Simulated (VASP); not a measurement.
# Ba2TeS: structure and properties in VASP

Wanted: the relaxed cell of Ba2TeS and its properties. The steps: rough relaxation of the start cell, relaxing cell and atoms (r2SCAN + D4), single point with fields (r2SCAN + D4), bands along the symmetry lines (r2SCAN + D4), total and projected DOS (r2SCAN + D4) and elastic tensor by finite strains (r2SCAN + D4). The cell is invented: it takes the structure of COD entry 1010423, BaTe (space group 225 there), with some of its atoms replaced by other elements, volume scaled by an estimate. It may not be a known or stable phase. The atoms of the start are displaced at random from the sites of a P4/mmm cell.

Main program and level: VASP 6.6.1; r2SCAN with D4; plane waves and PAW (Ba_sv, Te, S); invented cell.

## Step 1: The structure

Before any relaxation, the start is as follows. It takes space group P1 (No. 1, triclinic). Conventional cell: a = 4.701 Å, b = 4.701 Å, c = 6.648 Å, α = 90.00°, β = 90.00°, γ = 90.00°. Nearest to Ba lie 4 S at 3.31 to 3.34 Å and 2 Te at 3.32 to 3.33 Å. Nearest to Ba lie 2 S at 3.31 to 3.34 Å and 4 Te at 3.32 to 3.33 Å. Te has 6 Ba at 3.32 to 3.33 Å nearest. Nearest to S lie 6 Ba at 3.31 to 3.34 Å. It derives from BaTe. it takes the structure of COD entry 1010423, BaTe (space group 225 there), with some of its atoms replaced by other elements, volume scaled by an estimate. Farther neighbours and most contacts between anions are not listed.

## Step 2: Rough relaxation of the start cell

The start is only an estimate, so a cheap relaxation brings it near a minimum before any careful run. r2SCAN adds the kinetic-energy density, costs more than a GGA and is run with LASPH. A dispersion term adds the long-range attraction that semilocal functionals lack. D4 lets the coefficients depend on atomic charges too.

Contents of INCAR:

```
SYSTEM = Ba2TeS
PREC = Normal
ENCUT = 400
EDIFF = 1E-05
NELM = 60
ISMEAR = 0
SIGMA = 0.05
LREAL = .FALSE.
ALGO = Normal
METAGGA = R2SCAN
IVDW = 13
VDW_S6 = 1
VDW_S8 = 0.6018749
VDW_A1 = 0.51559235
VDW_A2 = 5.77342911
LASPH = .TRUE.
NBANDS = 22
LORBIT = 11
LWAVE = .FALSE.
LCHARG = .FALSE.
KPAR = 2
IBRION = 2
NSW = 40
ISIF = 3
EDIFFG = -0.04
```

Contents of POSCAR:

```
Ba2TeS
1.0
    4.7009600000      0.0000000000      0.0000000000
    0.0000000000      4.7009600000      0.0000000000
    0.0000000000      0.0000000000      6.6481620000
Ba Te S
2 1 1
Direct
    0.5013510000      0.5008920000      0.4967410000
    0.0013190000     -0.0014200000      0.0004780000
    0.5024080000      0.4999070000     -0.0038580000
    0.0005310000      0.0033000000      0.5024510000
```

Contents of KPOINTS:

```
Automatic mesh
0
Gamma
4 4 3
0 0 0
```

Potentials, in the order of the species: Ba_sv, Te and S (PBE family, release 64).

Command:

```sh
mpirun -np 2 vasp_std
```

Then come: relaxing cell and atoms (r2SCAN + D4); single point with fields (r2SCAN + D4); bands along the symmetry lines (r2SCAN + D4); total and projected DOS (r2SCAN + D4); elastic tensor by finite strains (r2SCAN + D4).

**Question.** What will these runs give for the relaxed volume; band gap; and gap among the points of the DOS mesh alone, an upper bound?

With r2SCAN + D4, Ba2TeS relaxes to 39.03 Å³/atom in space group P4/mmm and has a direct gap of 2.06 eV. Not obtained: elastic tensor by finite strains (r2SCAN + D4), because the run hit its time limit. Bands along the symmetry lines (r2SCAN + D4): On this path the gap is direct, 2.06 eV, with the valence top at Γ and the conduction bottom at Γ.

```
relaxed volume                                             : 39.03 Å³/atom
band gap                                                   : 2.06 eV, direct
gap among the points of the DOS mesh alone, an upper bound : 2.06 eV
```

Spin-orbit coupling is left out, and with elements this heavy it would split and shift bands near the edges, and it can change the kind of a small gap. No search among competing phases was made. All values are for a static lattice at zero temperature.

Wall times in the study that this comes from, which may hold more runs than are used here (VASP, r2SCAN+D4, Ba2TeS, 4 atoms, cutoff 400 eV), all on 2 MPI ranks of AMD EPYC 9R45 (Zen 5), shared host:

| run | k-mesh | wall time |
| --- | --- | --- |
| cell relaxation | 4×4×3 | 97 s |
| cell relaxation | 6×6×4 | 5.8 min |
| SCF | 6×4×6 | 99 s |
| SCF and bands | 6×4×6 | 5 min |
| SCF and DOS | 8×6×8 | 4.4 min |

[Lines on the potential files, build, host, timing and source positions are cut from VASP's logs without a mark.]

[Logs are printed without paths, hosts, clocks, repeated set-up lines and the standing remarks that a program may print on its own settings, such as how far it seeks lower states.]

[Hosts, paths, dates, database ids (printed as entryN), source tags and the programs' standing remarks are cut or masked in the printed files.]

[A measured line is paired with the nearest computed mode of its activity, which favours agreement.]

[In band tables of VASP the shares of atoms and orbitals are scaled to a sum of 1 inside the atoms' spheres.]
